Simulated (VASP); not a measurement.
# Rb3Pt (Pm-3m) in VASP: a series of runs

One crystal, Rb3Pt, is run at these levels: PBE, r2SCAN; tasks: single point.

Everything below comes from runs of VASP 6.6.1. Logs are shortened: lines on timing, memory, paths and dates and some standing lists are left out, and cuts for length are marked.

### 1 The cell of the first run

It takes space group Pm-3m (No. 221, cubic). Conventional cell: a = 5.299 Å, b = 5.299 Å, c = 5.299 Å, α = 90.00°, β = 90.00°, γ = 90.00°. Around Rb (site symmetry 4/mmm) lie 8 Rb at 3.75 Å and 4 Pt at 3.75 Å. Pt (site symmetry m-3m) has 12 Rb at 3.75 Å as nearest neighbours.

The cell comes from a database or a generator and needn't be the stable form of this composition.

### 2 Single point, PBE (strained and moved within the space group)

INCAR

```
PREC     = Accurate       # precision mode
ENCUT    = 520            # plane-wave cutoff, eV
EDIFF    = 1E-6           # SCF threshold, eV
ISMEAR   = 0              # smearing method
SIGMA    = 0.1            # smearing width, eV
LREAL    = False          # projectors in reciprocal space
LASPH    = True           # aspherical terms in the spheres
NELM     = 100            # most SCF steps
ALGO     = Normal         # electronic algorithm
ISIF     = 2              # what is computed and relaxed
LWAVE    = False          # write WAVECAR
LCHARG   = False          # write CHGCAR
GGA      = PE             # functional
NBANDS   = 26             # bands
```

KPOINTS

```
regular mesh
0
Gamma
  8 8 8
```

POSCAR

```
Rb3Pt
1.0
    5.2992938988      0.0000000000      0.0000000000
    0.0000000000      5.2992938988      0.0000000000
    0.0000000000      0.0000000000      5.2992938988
Rb Pt
3 1
Direct
    0.0000000000      0.0000000000      0.5000000000
    0.0000000000      0.5000000000      0.0000000000
    0.5000000000      0.0000000000      0.0000000000
    0.5000000000      0.5000000000      0.5000000000
```

Potentials or basis: VASP PAW PBE potentials, release 64 (Rb_sv, Pt).

On the command line:

```bash
$ cat potpaw_PBE.64/Rb_sv/POTCAR potpaw_PBE.64/Pt/POTCAR > POTCAR
$ mpirun -np 1 vasp_std > vasp.out
```

OUTCAR:

```text
PREC = Accurate
   ENCUT = 520
   EDIFF = 1E-6
   ISMEAR = 0
   LREAL = False
   LASPH = True
   NELM = 100
   ISIF = 2
   GGA = PE

 ion  position               nearest neighbor table
   1  0.000  0.000  0.500-   2 3.75   3 3.75   4 3.75   2 3.75   3 3.75   2 3.75   4 3.75   2 3.75
                             3 3.75   4 3.75   3 3.75   4 3.75
   2  0.000  0.500  0.000-   1 3.75   3 3.75   4 3.75   1 3.75   4 3.75   1 3.75   3 3.75   1 3.75
                             3 3.75   4 3.75   4 3.75   3 3.75
   3  0.500  0.000  0.000-   1 3.75   2 3.75   4 3.75   1 3.75   4 3.75   2 3.75   4 3.75   4 3.75
                             1 3.75   2 3.75   1 3.75   2 3.75
   4  0.500  0.500  0.500-   1 3.75   2 3.75   3 3.75   2 3.75   3 3.75   1 3.75   3 3.75   3 3.75
                             1 3.75   2 3.75   2 3.75   1 3.75

  LATTYP: Found a simple cubic cell.
 ALAT       =     5.2992938988

  Lattice vectors:

 A1 = (   5.2992938988,   0.0000000000,   0.0000000000)
 A2 = (   0.0000000000,   5.2992938988,   0.0000000000)
 A3 = (   0.0000000000,   0.0000000000,   5.2992938988)

Analysis of symmetry for initial positions (statically):
=====================================================================
 Subroutine PRICEL returns:
 Original cell was already a primitive cell.

 Routine SETGRP: Setting up the symmetry group for a
 simple cubic supercell.

 Subroutine GETGRP returns: Found 48 space group operations
 (whereof 48 operations were pure point group operations)
 out of a pool of 48 trial point group operations.

The static configuration has the point symmetry O_h .

Analysis of symmetry for dynamics (positions and initial velocities):
=====================================================================
 Subroutine PRICEL returns:
 Original cell was already a primitive cell.

 Routine SETGRP: Setting up the symmetry group for a
 simple cubic supercell.

 Subroutine GETGRP returns: Found 48 space group operations
 (whereof 48 operations were pure point group operations)
 out of a pool of 48 trial point group operations.

The dynamic configuration has the point symmetry O_h .

 Subroutine INISYM returns: Found 48 space group operations
 (whereof 48 operations are pure point group operations),
 and found     1 'primitive' translations

----------------------------------------------------------------------------------------

                                     Primitive cell

  volume of cell :     148.8175

  direct lattice vectors                    reciprocal lattice vectors
     5.299293899  0.000000000  0.000000000     0.188704386  0.000000000  0.000000000
     0.000000000  5.299293899  0.000000000     0.000000000  0.188704386  0.000000000
     0.000000000  0.000000000  5.299293899     0.000000000  0.000000000  0.188704386

  length of vectors
     5.299293899  5.299293899  5.299293899     0.188704386  0.188704386  0.188704386

  position of ions in fractional coordinates (direct lattice)
     0.000000000  0.000000000  0.500000000
     0.000000000  0.500000000  0.000000000
     0.500000000  0.000000000  0.000000000
     0.500000000  0.500000000  0.500000000

  ion indices of the primitive-cell ions
   primitive index   ion index
                 1           1
                 2           2
                 3           3
                 4           4

----------------------------------------------------------------------------------------

 KPOINTS: regular mesh

Automatic generation of k-mesh.
 Grid dimensions read from file:
 generate k-points for:    8    8    8

 Generating k-lattice:

  Cartesian coordinates                     Fractional coordinates (reciprocal lattice)
     0.023588048  0.000000000  0.000000000     0.125000000  0.000000000  0.000000000
     0.000000000  0.023588048  0.000000000     0.000000000  0.125000000  0.000000000
     0.000000000  0.000000000  0.023588048     0.000000000  0.000000000  0.125000000

  Length of vectors
     0.023588048  0.023588048  0.023588048

  Shift w.r.t. Gamma in fractional coordinates (k-lattice)
     0.000000000  0.000000000  0.000000000

 Subroutine IBZKPT returns following result:
 ===========================================

 Found     35 irreducible k-points:

 Following reciprocal coordinates:
            Coordinates               Weight
  0.000000  0.000000  0.000000      1.000000
  0.125000  0.000000  0.000000      6.000000
  0.250000  0.000000  0.000000      6.000000
  0.375000  0.000000  0.000000      6.000000
  0.500000  0.000000  0.000000      3.000000
  0.125000  0.125000  0.000000     12.000000
[... 16 lines left out ...]
  0.375000  0.375000  0.125000     24.000000
  0.500000  0.375000  0.125000     24.000000
 [... further k-points ...]
   k-points           NKPTS =     35   k-points in BZ     NKDIM =     35   number of bands    NBANDS=     26
   number of dos      NEDOS =    301   number of ions     NIONS =      4
   total plane-waves  NPLWV =  64000
   dimension x,y,z NGX =    40 NGY =   40 NGZ =   40
   dimension x,y,z NGXF=    80 NGYF=   80 NGZF=   80
   ions per type =               3   1
   NGX,Y,Z   is equivalent  to a cutoff of  12.55, 12.55, 12.55 a.u.
   NGXF,Y,Z  is equivalent  to a cutoff of  25.10, 25.10, 25.10 a.u.
 SYSTEM =  unknown system
   PREC   = accura    normal or accurate (medium, high low for compatibility)
   ISTART =      0    job   : 0-new  1-cont  2-samecut
   ICHARG =      2    charge: 1-file 2-atom 10-const
   ISPIN  =      1    spin polarized calculation?
   LNONCOLLINEAR =      F non collinear calculations
   LSORBIT =      F    spin-orbit coupling
   LASPH  =      T    aspherical Exc in radial PAW
   ENCUT  =  520.0 eV  38.22 Ry    6.18 a.u.   9.85  9.85  9.85*2*pi/ulx,y,z
   NELM   =    100;   NELMIN=  2; NELMDL= -5     # of ELM steps
   EDIFF  = 0.1E-05   stopping-criterion for ELM
   LREAL  =      F    real-space projection
   EDIFFG = 0.1E-04   stopping-criterion for IOM
   NSW    =      0    number of steps for IOM
   IBRION =     -1    ionic relax: 0-MD 1-quasi-New 2-CG
   NFREE  =      0    steps in history (QN), initial steepest desc. (CG)
   ISIF   =      2    stress and relaxation
   ISYM   =      2    0-nonsym 1-usesym 2-fastsym
   POTIM  = 0.5000    time-step for ionic-motion
   TEBEG  =    0.0;   TEEND  =   0.0 temperature during run
   PSTRESS=    0.0 pullay stress
   NELECT =      37.0000    total number of electrons
   NUPDOWN=      -1.0000    fix difference up-down
   EMIN   =  10.00;   EMAX   =-10.00  energy-range for DOS
   EFERMI =   0.00;   METHOD = LEGACY
   ISMEAR =     0;   SIGMA  =   0.10  broadening in eV -4-tet -1-fermi 0-gaus
   EFERMI_NEDOS =   21; number of points for ismear=-14 and -15
   IALGO  =     38    algorithm
   IMIX   =      4    mixing-type and parameters
     AMIX     =   0.40;   BMIX     =  1.00
     AMIX_MAG =   1.60;   BMIX_MAG =  1.00
  volume/ion in A,a.u.               =      37.20       251.07
  Fermi-wavevector in a.u.,A,eV,Ry     =   1.029416  1.945313 14.418045  1.059696
  Thomas-Fermi vector in A             =   2.163462
   LORBIT       =      0    0 simple, 1 ext, 2 COOP (PROOUT), +10 PAW based schemes
   GGA     = PE    functional components
   LHFCALC =     F    Hartree Fock is set to
   AEXX    =    0.0000 exact exchange contribution
   IVDW    =     0    specifies the selected vdW correction
   LEPSILON=     F    determine dielectric tensor
   LRPA    =     F    only Hartree local field effects (RPA)
 non-spin polarized calculation
 Gauss-broadening in eV      SIGMA  =   0.10
  energy-cutoff  :      520.00
  volume of cell :      148.82
 maximum number of plane-waves:      4032
 NGX is ok and might be reduce to    40
   NGX = 19   NGY = 19   NGZ = 19

 number of electron      37.0000004 magnetization

 Free energy of the ion-electron system (eV)
  ---------------------------------------------------
  ext. energy  EPLUGINS =         0.00000000
  ---------------------------------------------------
  free energy    TOTEN  =        -7.91747715 eV

  energy without entropy =       -7.90360160  energy(sigma->0) =       -7.91053938

 E-fermi :   2.4390     XC(G=0):  -8.1495

 val. band max:        2.4098535110   @ k =   0.2500   0.2500   0.1250
 cond. band min:       2.4545526139   @ k =   0.3750   0.2500   0.1250
 fundamental gap:      0.0446991029
 Fermi energy:         2.4389927447

 k-point     1 :       0.0000    0.0000    0.0000
  band No.  band energies     occupation
      1     -26.1127      2.00000
      2     -25.9432      2.00000
      3     -25.9432      2.00000
      4     -10.6337      2.00000
      5     -10.6337      2.00000
      6     -10.6337      2.00000
[... 18 lines left out ...]
     25       5.9421      0.00000
     26       5.9421      0.00000

 k-point     2 :       0.1250    0.0000    0.0000
  band No.  band energies     occupation
      1     -26.1070      2.00000
      2     -25.9489      2.00000
      3     -25.9431      2.00000
      4     -10.6169      2.00000
      5     -10.6169      2.00000
      6     -10.6102      2.00000
[... 18 lines left out ...]
     25       6.0322      0.00000
     26       6.0327      0.00000

 k-point     3 :       0.2500    0.0000    0.0000
  band No.  band energies     occupation
      1     -26.0912      2.00000
      2     -25.9648      2.00000
      3     -25.9429      2.00000
      4     -10.5720      2.00000
      5     -10.5720      2.00000
      6     -10.5406      2.00000
[... 18 lines left out ...]
     25       6.2622      0.00000
     26       6.2769      0.00000

 k-point     4 :       0.3750    0.0000    0.0000
  band No.  band energies     occupation
      1     -26.0697      2.00000
      2     -25.9864      2.00000
      3     -25.9426      2.00000
      4     -10.5179      2.00000
      5     -10.5179      2.00000
      6     -10.4301      2.00000
[... 18 lines left out ...]
     25       6.5566      0.00000
     26       6.5573      0.00000
[... 496 lines left out ...]
      1     -26.0363      2.00000
      2     -25.9992      2.00000
      3     -25.9620      2.00000
      4     -10.7142      2.00000
      5     -10.3845      2.00000
      6     -10.3241      2.00000
[... 18 lines left out ...]
     25       5.9411      0.00000
     26       6.6920      0.00000

 k-point    23 :       0.3750    0.3750    0.1250
  band No.  band energies     occupation
      1     -26.0319      2.00000
      2     -25.9907      2.00000
      3     -25.9745      2.00000
      4     -10.7614      2.00000
      5     -10.4286      2.00000
      6     -10.2975      2.00000
[... 18 lines left out ...]
     25       5.6915      0.00000
     26       6.6798      0.00000

 k-point    24 :       0.5000    0.3750    0.1250
  band No.  band energies     occupation
      1     -26.0191      2.00000
      2     -25.9989      2.00000
      3     -25.9789      2.00000
      4     -10.7748      2.00000
      5     -10.4596      2.00000
      6     -10.2667      2.00000
[... 18 lines left out ...]
     25       5.6224      0.00000
     26       6.8969      0.00000

 [... further k-points ...]
[... 5 lines left out ...]
  --------------------------------------------------------------------------------------
  -------------------------------------------------------------------------------------
  Total        1.1249109      1.1249109      1.1249109     -0.0000000     -0.0000000      0.0000000
  in kB       12.1108514     12.1108514     12.1108514     -0.0000000     -0.0000000      0.0000000
  external PRESSURE =      12.1108514 kB  Pullay stress =       0.0000000 kB

 VOLUME and BASIS-vectors are now :
 -----------------------------------------------------------------------------
  energy-cutoff  :      520.00
  volume of cell :      148.82
      direct lattice vectors                 reciprocal lattice vectors
     5.299293899  0.000000000  0.000000000     0.188704386  0.000000000  0.000000000
     0.000000000  5.299293899  0.000000000     0.000000000  0.188704386  0.000000000
     0.000000000  0.000000000  5.299293899     0.000000000  0.000000000  0.188704386

 POSITION                                       TOTAL-FORCE (eV/Angst)
 -----------------------------------------------------------------------------------
      0.00000      0.00000      2.64965         0.000000      0.000000      0.000000
      0.00000      2.64965      0.00000         0.000000      0.000000      0.000000
      2.64965      0.00000      0.00000         0.000000      0.000000      0.000000
      2.64965      2.64965      2.64965         0.000000      0.000000      0.000000
 -----------------------------------------------------------------------------------
    total drift:                                0.000000      0.000000     -0.000000

  FREE ENERGIE OF THE ION-ELECTRON SYSTEM (eV)
  ---------------------------------------------------
  free  energy   TOTEN  =        -7.9174771541 eV

  energy  without entropy=       -7.9036015992  energy(sigma->0) =       -7.91053938
```

It took 51 s on 1 thread of AMD EPYC 9R45 (Zen 5), shared host; peak memory 0.28 GiB.

Results:

- Free energy: -7.9175 eV
- Pressure: 1.2 GPa
- Band gap on the k mesh: none (metal or under the smearing width)

Levels at points of the mesh, in eV from the Fermi level:
```tsv
k point	band 17	band 18	band 19	band 20	band 21	band 22
(0.00, 0.00, 0.00)	-1.37	-1.37	-0.62	2.84	2.84	2.90
(0.50, 0.00, 0.00)	-1.20	-1.12	-0.70	0.93	2.19	2.19
(0.50, 0.50, 0.00)	-1.20	-1.07	0.56	0.56	1.37	1.89
(0.50, 0.50, 0.50)	-1.12	-1.12	1.77	1.77	1.77	2.20
```

Spin-orbit coupling is left out, which matters for the levels of Pt.

### 3 Single point, PBE (strained and moved within the space group)

INCAR

```
SYSTEM = Rb3Pt
  PREC = Accurate
  ENCUT = 520
  EDIFF = 1E-6
  ISMEAR = 0
  SIGMA = 0.1
  LREAL = .FALSE.
  LASPH = .TRUE.
  NELM = 100
  ALGO = Normal
  ISIF = 2
  LWAVE = .FALSE.
  LCHARG = .TRUE.
  GGA = PE
  LELF = .TRUE.
  LVHAR = .TRUE.
  NBANDS = 26
```

KPOINTS

```
regular mesh
0
G
  8 8 8
  0 0 0
```

POSCAR

```
Rb3Pt
1.0
    5.3523572223      0.0000000000      0.0000000000
    0.0000000000      5.3523572223      0.0000000000
    0.0000000000      0.0000000000      5.3523572223
Rb Pt
3 1
Direct
    0.0000000000      0.0000000000      0.5000000000
    0.0000000000      0.5000000000      0.0000000000
    0.5000000000      0.0000000000      0.0000000000
    0.5000000000      0.5000000000      0.5000000000
```

Potentials or basis: VASP PAW PBE potentials, release 64 (Rb_sv, Pt).

On the command line:

```bash
$ cat potpaw_PBE.64/Rb_sv/POTCAR potpaw_PBE.64/Pt/POTCAR > POTCAR
$ mpirun -np 1 vasp_std > vasp.out
```

Wall time 50 s (1 thread of AMD EPYC 9R45 (Zen 5), shared host); peak memory 0.29 GiB.

It converged, with:

```yaml
Free_energy: -7.9457 eV
Pressure: 0.8 GPa
Band_gap_on_the_k_mesh: none (metal or under the smearing width)
```

Levels at points of the mesh, in eV from the Fermi level:
```csv
k point,band 16,band 17,band 18,band 19,band 20,band 21,band 22,band 23
"(0.00, 0.00, 0.00)",-1.28,-1.28,-1.28,-0.56,2.83,2.83,2.93,2.93
"(0.50, 0.00, 0.00)",-1.12,-1.12,-1.05,-0.69,0.99,2.21,2.21,2.98
"(0.50, 0.50, 0.00)",-1.13,-1.13,-1.00,0.56,0.56,1.31,1.94,3.13
"(0.50, 0.50, 0.50)",-1.42,-1.05,-1.05,1.76,1.76,1.76,2.17,2.17
```

The run has no spin-orbit coupling, so splittings on Pt are missing.

### 4 Single point, r2SCAN (functional r2SCAN, strained and moved within the space group)

POSCAR

```
Rb3Pt
1.0
    5.4124040091      0.0000000000      0.0000000000
    0.0000000000      5.4124040091      0.0000000000
    0.0000000000      0.0000000000      5.4124040091
Rb Pt
3 1
Direct
    0.0000000000      0.0000000000      0.5000000000
    0.0000000000      0.5000000000      0.0000000000
    0.5000000000      0.0000000000      0.0000000000
    0.5000000000      0.5000000000      0.5000000000
```

INCAR.step1

```
ALGO = Normal ; EDIFF = 1E-4
ENCUT = 520 ; GGA = PE
ISMEAR = 0 ; LASPH = T
LCHARG = F ; LREAL = F
LWAVE = T ; NBANDS = 26
NELM = 100 ; PREC = Accurate
SIGMA = 0.1
```

INCAR.step2

```
ALGO = Normal ; EDIFF = 1E-6
ENCUT = 520 ; ISIF = 2
ISMEAR = 0 ; ISTART = 1
LASPH = T ; LCHARG = F
LMIXTAU = T ; LREAL = F
LWAVE = F ; METAGGA = R2SCAN
NBANDS = 26 ; NELM = 100
PREC = Accurate ; SIGMA = 0.1
```

KPOINTS

```
k-points
0
Gamma
  8 8 8
```

On the command line:

```bash
$ cat potpaw_PBE.64/Rb_sv/POTCAR potpaw_PBE.64/Pt/POTCAR > POTCAR
$ cp INCAR.step1 INCAR
$ mpirun -np 1 vasp_std > vasp.out
$ cp INCAR.step2 INCAR
$ mpirun -np 1 vasp_std > vasp.out
```

Wall time 3.5 min (1 thread of AMD EPYC 9R45 (Zen 5), shared host); peak memory 0.31 GiB.

The run converged. Its results:

```yaml
Free_energy: -92.4475 eV
Pressure: -0.3 GPa
Band_gap_on_the_k_mesh: none (metal or under the smearing width)
```

Levels at points of the mesh, in eV from the Fermi level:
```tsv
k point	band 15	band 16	band 17	band 18	band 19	band 20	band 21	band 22	band 23	band 24
(0.00, 0.00, 0.00)	-1.59	-1.39	-1.39	-1.39	-0.60	2.98	2.98	3.10	3.10	3.10
(0.50, 0.00, 0.00)	-1.35	-1.25	-1.25	-1.19	-0.65	0.98	2.25	2.25	3.15	4.09
(0.50, 0.50, 0.00)	-1.30	-1.26	-1.26	-1.13	0.61	0.61	1.25	1.99	3.28	3.28
(0.50, 0.50, 0.50)	-1.51	-1.51	-1.17	-1.17	1.92	1.92	1.92	2.10	2.10	2.10
```

Caveat: the PAW data sets were made with another functional, which shifts forces and pressure a little. Spin-orbit coupling is left out, which matters for the levels of Pt.
